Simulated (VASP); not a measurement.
Here is a VASP 6.6.1 calculation.

The input POSCAR:

```
TiPd
1.0
    3.1800000000      0.0000000000      0.0000000000
    0.0000000000      3.1800000000      0.0000000000
    0.0000000000      0.0000000000      3.3072000000
Ti Pd
1 1
Direct
    0.5000000000      0.5000000000      0.5000000000
    0.0000000000      0.0000000000      0.0000000000
```

INCAR.step1

```
SYSTEM = TiPd
PREC = Accurate
ENCUT = 520
ISMEAR = 0
SIGMA = 0.15
LREAL = .False.
LASPH = .True.
NELM = 100
NBANDS = 18
GGA = PE
ALGO = Normal
EDIFF = 1E-4
LWAVE = .True.
LCHARG = .False.
```

The input INCAR.step2:

```
SYSTEM = TiPd
PREC = Accurate
ENCUT = 520
EDIFF = 1E-6
ISMEAR = 0
SIGMA = 0.15
LREAL = .False.
LASPH = .True.
NELM = 100
ALGO = Normal
ISIF = 2
LWAVE = .False.
LCHARG = .False.
METAGGA = R2SCAN
LMIXTAU = .True.
NBANDS = 18
ISTART = 1
```

File KPOINTS:

```
Automatic mesh
0
Gamma
  16 16 16
  0 0 0
```

Potentials or basis: VASP PAW PBE potentials, release 64 (Ti_sv, Pd).

Run with:

```sh
$ cat potpaw_PBE.64/Ti_sv/POTCAR potpaw_PBE.64/Pd/POTCAR > POTCAR
$ cp INCAR.step1 INCAR
$ mpirun -np 1 vasp_std > vasp.out
$ cp INCAR.step2 INCAR
$ mpirun -np 1 vasp_std > vasp.out
```

Q: Predict the band gap on the k mesh.

A: Zero (bands 11 and 12 overlap by 2.16 eV).

Q: Estimate the pressure.

A: -8.6 GPa.

Stress tensor (GPa, compression positive):
```
-8.78  0.00  0.00
 0.00 -8.78  0.00
 0.00  0.00 -8.30
```

Caveat: the cell differs from its parent crystal (strain +0.0400 x Voigt [0, 0, 1, 0, 0, 0]); the cell stands under tension; the PAW data sets were made with another functional, which shifts forces and pressure a little.

Cost: the r2SCAN single point behind this (2 atoms in its input) took 3.5 min on one MPI rank of Intel Xeon 6975P-C (Granite Rapids). The host was shared with other jobs.
